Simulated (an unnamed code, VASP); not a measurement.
**Cross-check of In2Se3 (P6_1) between VASP and the unnamed code**

Aim: how closely do two programs agree when they are given the same cell, functional and k mesh? Of the first pair: The structure shown is the start of the unnamed-code relaxation below; VASP solves that cell, so the two are compared at the walk's first step.

Main program and level: unnamed code; plane waves, with VASP 6.6.1 beside it; PBE.

## (1) The structure

It takes space group P6_1 (No. 169, hexagonal). Conventional cell: a = 7.274 Å, b = 7.274 Å, c = 19.543 Å, α = 90.00°, β = 90.00°, γ = 120.00°. Nearest to In lie 4 Se at 2.57 to 2.64 Å. Nearest to In lie 5 Se at 2.61 to 2.92 Å. Se has 3 In at 2.61 to 2.66 Å nearest. Nearest to Se lie 3 In at 2.57 to 2.92 Å. Nearest to Se lie 3 In at 2.59 to 2.86 Å. Farther neighbours and most contacts between anions are not listed.

## (2) the unnamed code: relaxation, PBE

The unnamed code runs on its default PAW (the set named soft_2) files.

The two programs are compared at the cell with which this relaxation starts, whose forces are those of its first step.

File input.yaml:

```yaml
crystal:
  lattice:
    - [7.2735709, 0.0, 0.0]
    - [-3.6367854, 6.2990972, 0.0]
    - [0.0, 0.0, 19.54254]
  atoms:
    - { symbol: In, position: [0.32952769, 0.98666716, 0.0004105] }
    - { symbol: In, position: [0.01333284, 0.34286053, 0.33374383] }
    - { symbol: In, position: [0.00819173, 0.69670816, 0.47191797] }
    - { symbol: In, position: [0.99180827, 0.30329184, 0.97191797] }
    - { symbol: In, position: [0.98666716, 0.65713947, 0.83374383] }
    - { symbol: In, position: [0.34286053, 0.32952769, 0.16707717] }
    - { symbol: In, position: [0.65713947, 0.67047231, 0.66707717] }
    - { symbol: In, position: [0.67047231, 0.01333284, 0.5004105] }
    - { symbol: In, position: [0.31148357, 0.00819173, 0.63858464] }
    - { symbol: In, position: [0.30329184, 0.31148357, 0.8052513] }
    - { symbol: In, position: [0.68851643, 0.99180827, 0.13858464] }
    - { symbol: In, position: [0.69670816, 0.68851643, 0.3052513] }
    - { symbol: Se, position: [0.69011594, 0.03429116, 0.63546099] }
    - { symbol: Se, position: [0.63774222, 0.66767618, 0.45349885] }
    - { symbol: Se, position: [0.93305144, 0.27813096, 0.82662768] }
    - { symbol: Se, position: [0.97006604, 0.63774222, 0.62016552] }
    - { symbol: Se, position: [0.34417522, 0.30988406, 0.30212766] }
    - { symbol: Se, position: [0.06694856, 0.72186904, 0.32662768] }
    - { symbol: Se, position: [0.96570884, 0.65582478, 0.96879432] }
    - { symbol: Se, position: [0.66767618, 0.02993396, 0.28683218] }
    - { symbol: Se, position: [0.30988406, 0.96570884, 0.13546099] }
    - { symbol: Se, position: [0.27813096, 0.34507952, 0.65996101] }
    - { symbol: Se, position: [0.65492048, 0.93305144, 0.99329435] }
    - { symbol: Se, position: [0.34507952, 0.06694856, 0.49329435] }
    - { symbol: Se, position: [0.65582478, 0.69011594, 0.80212766] }
    - { symbol: Se, position: [0.33232382, 0.97006604, 0.78683218] }
    - { symbol: Se, position: [0.72186904, 0.65492048, 0.15996101] }
    - { symbol: Se, position: [0.36225778, 0.33232382, 0.95349885] }
    - { symbol: Se, position: [0.02993396, 0.36225778, 0.12016552] }
    - { symbol: Se, position: [0.03429116, 0.34417522, 0.46879432] }
basis:
  ecutwfc: 420
  xc_grid: 2
hamiltonian:
  xc: pbe
kpoints:
  mp_grid: { grid: [4, 4, 2] }
scf:
  occupations: { method: fermi_dirac, width: 0.01 }
  max_iter: 150
output:
  forces: true
  stress: true
relax:
  f_tol: 0.01
  max_steps: 60
  cell: {}
checkpoint:
  write: "../pbe.run"
  compress: false
  write_wavefunctions: false
  write_every: 100000
```

Launch:

```
dft run input.yaml --threads 4 --pin off --max-ram 5652MiB --backend cpu --events-out ev --progress --plain --runs-dir out
```

Numbers of over 12 decimals in the logs are rounded to 6 here.

Log:

```text
Engine: dft, aarch64-unknown-linux-gnu
Pseudopotentials: kind: paw
Pseudopotential: In, paw, valence charge 13, recommended cutoff 420 eV (normal), In.paw
Pseudopotential: Se, paw, valence charge 16, recommended cutoff 420 eV (normal), Se.paw
Functional definition: PBE
  parameter kappa = 0.804
  parameter beta = 0.066725
  exchange = pbe_x(kappa = kappa, mu = beta*pi^2/3)
  correlation = pbe_c(beta = beta)
Crystal: 30 atoms, lattice volume = 895.379 Å³
Basis set: ecut = 420 eV, 17441 PW (Γ), exchange–correlation on 100×100×270 points (8 copies of the dense FFT grid, shifted against one another)
Bands: 267, of which v1, the nominal top of the filled ones, is band 222 counted from 1 (221 counted from 0)
Symmetry: 6 space group operations
Space group: P61 (ITA 169), of the structure as read, at distance tolerance 9.6e-5 Å
k-points: 8 of 32
Non-local potential: In, projectors of the file, l = 0: 2, l = 1: 2, l = 2: 2, l = 3: 2
Non-local potential: Se, projectors of the file, l = 0: 2, l = 1: 2, l = 2: 3, l = 3: 1
PAW form: soft (Blöchl's): semilocal exchange-correlation on the pseudo side does not see the compensation charge
PAW one-centre angular grid: In, 590 points (default); XC on 64 Gauss nodes
PAW one-centre angular grid: Se, 590 points (default); XC on 64 Gauss nodes
Initial density: superposition of atomic densities (neutral atoms: chi_scale 0, normalization atom), corrected by the library's trained network
Initial wavefunctions: pseudopotential atomic-orbital guess
Functional: x = pbe(κ = 0.804, μ = 0.219515), c = pbe(β = 0.066725)
SCF iter   1: F=—  HF=-165633.340433 eV  |F-HF|=—  |Δ(HF+E_count)|=         —  Δρ=1.07e-3  dr2=1.17e-2  ethr=1.77e-3  ⟨swp⟩=6.0  Hψ=8173  notcnv=0  defer=3
preconditioner: auto → Resta (q_TF=auto, 2.427 Å⁻¹)  ε∞=3.2  [insulator: Δε(μ)=1.112 eV  Ē_g=13.586 eV  σ=0.010 eV  W_gap=1.00  n_scr=212 (ndim 8)  ℏωp=20.2 eV  f_vac=0.138  D(μ)=0.00/eV (n_scr^D=0)  ε∞_Penn≈3.2]
SCF iter   2: F=—  HF=-165633.335201 eV  |F-HF|=—  |Δ(HF+E_count)|=   5.23e-3  Δρ=5.65e-4  dr2=2.44e-3  ethr=2.64e-6  ⟨swp⟩=2.0  Hψ=3856  notcnv=0  defer=310
SCF iter   3: F=—  HF=-165633.336545 eV  |F-HF|=—  |Δ(HF+E_count)|=   1.34e-3  Δρ=1.52e-4  dr2=2.52e-4  ethr=5.49e-7  ⟨swp⟩=2.0  Hψ=3316  notcnv=0  defer=310
SCF iter   4: F=—  HF=-165633.336662 eV  |F-HF|=—  |Δ(HF+E_count)|=   1.17e-4  Δρ=5.27e-5  dr2=3.24e-5  ethr=5.67e-8  ⟨swp⟩=2.0  Hψ=3266  notcnv=0  defer=310
SCF iter   5: F=—  HF=-165633.336652 eV  |F-HF|=—  |Δ(HF+E_count)|=   1.03e-5  Δρ=1.95e-5  dr2=4.79e-6  ethr=7.30e-9  ⟨swp⟩=2.0  Hψ=2882  notcnv=0  defer=310
SCF iter   6: F=—  HF=-165633.336655 eV  |F-HF|=—  |Δ(HF+E_count)|=   3.48e-6  Δρ=7.52e-6  dr2=7.15e-7  ethr=1.08e-9  ⟨swp⟩=2.0  Hψ=3266  notcnv=0  defer=310
SCF iter   7: F=-165633.336656 eV  HF=-165633.336656 eV  |F-HF|=7.41e-8  |Δ(HF+E_count)|=   9.54e-7  Δρ=2.24e-6  dr2=6.51e-8  ethr=2.25e-11  ⟨swp⟩=2.0  Hψ=7545  notcnv=0
SCF 1 converged in 7 iterations: F = -165633.336656 eV  dr2 = 6.51e-8
  greatest PAW one-centre occupation: 1.000 electrons in one spin orbital (limit 2), on the Se atom at site 29 (counted from 0), in its partial waves of l = 2
relax step   1: F+E_penalty+E_count = -165633.33665637 eV  Δ(F+E_penalty+E_count) = +0.000e0 eV  max|allowed force component| = 2.111e-1 eV/Å  Δτ_max = 0.0000 Å  P = +1.653 GPa  Ω = 895.379 Å³  (7 SCF iters, dr2 threshold 1.00e-7 eV, accepted)
[...]
relax step   6: F+E_penalty+E_count = -165633.50010142 eV  Δ(F+E_penalty+E_count) = -1.096e-3 eV  max|allowed force component| = 6.219e-3 eV/Å  Δτ_max = 0.0109 Å  P = +0.003 GPa  Ω = 933.045 Å³  energy of the carried Pulay correction = -6.161e-3 eV  (7 SCF iters, dr2 threshold 3.50e-8 eV, accepted)
[...]
relax step   7: F+E_penalty+E_count = -165633.50593966 eV  Δ(F+E_penalty+E_count) = -5.838e-3 eV  max|allowed force component| = 6.089e-3 eV/Å  Δτ_max = 0.0000 Å  P = -0.000 GPa  Ω = 933.045 Å³  stress off target by 7.83e-4 GPa  SCF on the basis re-selected at this cell (its energy is not comparable with the rows above)  (8 SCF iters)
basis re-selected at this cell: Δ(F+E_penalty+E_count) = -5.838e-3 eV, ΔP = -0.003 GPa vs the last step (what re-selecting the basis moved, of the pressure what is left beyond the Pulay correction that the steps carried, after the strain that the cell walked since its last selection, with what the two solves' SCF thresholds leave and, on support functions, any second-order correction that the steps lacked; it is no m [...]
SCF converged after 8 iterations
Free energy (F): -165633.505940 eV
Harris-Foulkes:  -165633.505940 eV  (|F-HF|=2.33e-10)
Internal energy: -165633.505940 eV  (E = F + TS)
E sigma→0 (E₀):  -165633.505940 eV
Fermi energy:    5.977485 eV
--- Per-component energies (eV) ---
  E_band       = -8280.818945
  E_kinetic    = 5034.968386
  E_local      = -65872.936774  (includes V_loc(G=0)·N_el)
  E_nonlocal   = -6306.765495
  E_hartree    = 30765.004976
  E_xc         = -4444.664637
  E_vxc        = -2939.478191  (∫ρ·V_xc dr)
  E_paw        = -84280.265320  (= ΣΔE_a)
  E_vpaw       = 273.393596  (= ΣTr[D̂ρ^β])
  E_aug_tail   = -0.010450  (compensation charges beyond the density's cutoff)
  E_ewald      = -40528.836626
  E_smearing   = -0.000000  (= −TS)
  E_closure    = 0.000000  (closes the sum)
  Σ components = -165633.505940   (vs F -165633.505940, Δ=0.00e0)
--- Forces (eV/Å), atoms counted from 1 ---
  atom   1  In    -0.00130388     0.00411073     0.00063335
  atom   2  In    -0.00290806    -0.00318456     0.00063335
  atom   3  In    -0.00461868    -0.00356141     0.00377176
  atom   4  In     0.00461868     0.00356141     0.00377176
  atom   5  In     0.00290806     0.00318456     0.00063335
  atom   6  In    -0.00421194     0.00092617     0.00063335
  atom   7  In     0.00421194    -0.00092617     0.00063335
  atom   8  In     0.00130388    -0.00411073     0.00063335
  atom   9  In     0.00077493    -0.00578059     0.00377176
  atom  10  In     0.00539361    -0.00221919     0.00377176
  atom  11  In    -0.00077493     0.00578059     0.00377176
  atom  12  In    -0.00539361     0.00221919     0.00377176
  atom  13  Se     0.00064389     0.00334766    -0.00468769
  atom  14  Se     0.00106654     0.00145063     0.00035491
  atom  15  Se    -0.00579915    -0.00213262    -0.00007259
  atom  16  Se    -0.00072301     0.00164897     0.00035491
  atom  17  Se     0.00257721    -0.00223145    -0.00468769
  atom  18  Se     0.00579915     0.00213262    -0.00007259
  atom  19  Se    -0.00322110    -0.00111621    -0.00468769
  atom  20  Se     0.00178955    -0.00019834     0.00035491
  atom  21  Se    -0.00064389    -0.00334766    -0.00468769
  atom  22  Se    -0.00474648     0.00395590    -0.00007259
  atom  23  Se    -0.00105267    -0.00608852    -0.00007259
  atom  24  Se     0.00105267     0.00608852    -0.00007259
  atom  25  Se    -0.00257721     0.00223145    -0.00468769
  atom  26  Se    -0.00178955     0.00019834     0.00035491
  atom  27  Se     0.00474648    -0.00395590    -0.00007259
  atom  28  Se    -0.00106654    -0.00145063     0.00035491
  atom  29  Se     0.00072301    -0.00164897     0.00035491
  atom  30  Se     0.00322110     0.00111621    -0.00468769
  max |Σ_I F_I| component: 1.62e-6 eV/Å
--- Stress (GPa, compression-positive) ---
        0.000315       0.000000       0.000000
       -0.000000       0.000315      -0.000000
        0.000000      -0.000000      -0.000783
  P = ⅓ Tr σ = -0.0001 GPa (-0.001 kbar)
--- Relaxed structure (6 steps of the walk, 6 accepted, 1 SCFs on fresh bases) ---
  F+E_penalty+E_count = -165633.50593966 eV   max|allowed force component| = 6.089e-3 eV/Å   (the final SCF, on the basis selected at the relaxed cell)
  cell:  # Å, volume = 933.0447 Å³
    - [7.351827, -2.9178098800913105e-8, 0]
    - [-3.675914, 6.366869, 0]
    - [0, 0, 19.933394]
  atoms:
    - { symbol: In, position: [0.338894, 0.989182, 0.00119369] }
    - { symbol: In, position: [0.010818, 0.349712, 0.334527] }
    - { symbol: In, position: [-0.00178132, 0.697234, 0.471647] }
    - { symbol: In, position: [1.001781, 0.302766, 0.971647] }
    - { symbol: In, position: [0.989182, 0.650288, 0.834527] }
    - { symbol: In, position: [0.349712, 0.338894, 0.167860] }
    - { symbol: In, position: [0.650288, 0.661106, 0.667860] }
    - { symbol: In, position: [0.661106, 0.010818, 0.501194] }
    - { symbol: In, position: [0.300985, -0.00178132, 0.638313] }
    - { symbol: In, position: [0.302766, 0.300985, 0.804980] }
    - { symbol: In, position: [0.699015, 1.001781, 0.138313] }
    - { symbol: In, position: [0.697234, 0.699015, 0.304980] }
    - { symbol: Se, position: [0.680037, 0.023768, 0.635048] }
    - { symbol: Se, position: [0.629871, 0.670257, 0.451012] }
    - { symbol: Se, position: [0.934555, 0.270436, 0.829016] }
    - { symbol: Se, position: [0.959614, 0.629871, 0.617679] }
    - { symbol: Se, position: [0.343731, 0.319963, 0.301714] }
    - { symbol: Se, position: [0.065445, 0.729564, 0.329016] }
    - { symbol: Se, position: [0.976232, 0.656269, 0.968381] }
    - { symbol: Se, position: [0.670257, 0.040386, 0.284346] }
    - { symbol: Se, position: [0.319963, 0.976232, 0.135048] }
    - { symbol: Se, position: [0.270436, 0.335881, 0.662349] }
    - { symbol: Se, position: [0.664119, 0.934555, 0.995682] }
    - { symbol: Se, position: [0.335881, 0.065445, 0.495682] }
    - { symbol: Se, position: [0.656269, 0.680037, 0.801714] }
    - { symbol: Se, position: [0.329743, 0.959614, 0.784346] }
    - { symbol: Se, position: [0.729564, 0.664119, 0.162349] }
    - { symbol: Se, position: [0.370129, 0.329743, 0.951012] }
    - { symbol: Se, position: [0.040386, 0.370129, 0.117679] }
    - { symbol: Se, position: [0.023768, 0.343731, 0.468381] }
```

Wall time 8.1 min (4 threads of Arm Neoverse V1, shared host).

[end of part 1 of 2]

[Lines on the potential files, build, host, timing and source positions are cut from VASP's logs without a mark.]

[Logs are printed without paths, hosts, clocks, repeated set-up lines and the standing remarks that a program may print on its own settings, such as how far it seeks lower states.]

[Hosts, paths, dates, database ids (printed as entryN), source tags and the programs' standing remarks are cut or masked in the printed files.]

[VASP runs that did not converge can be left out without a line of their own.]
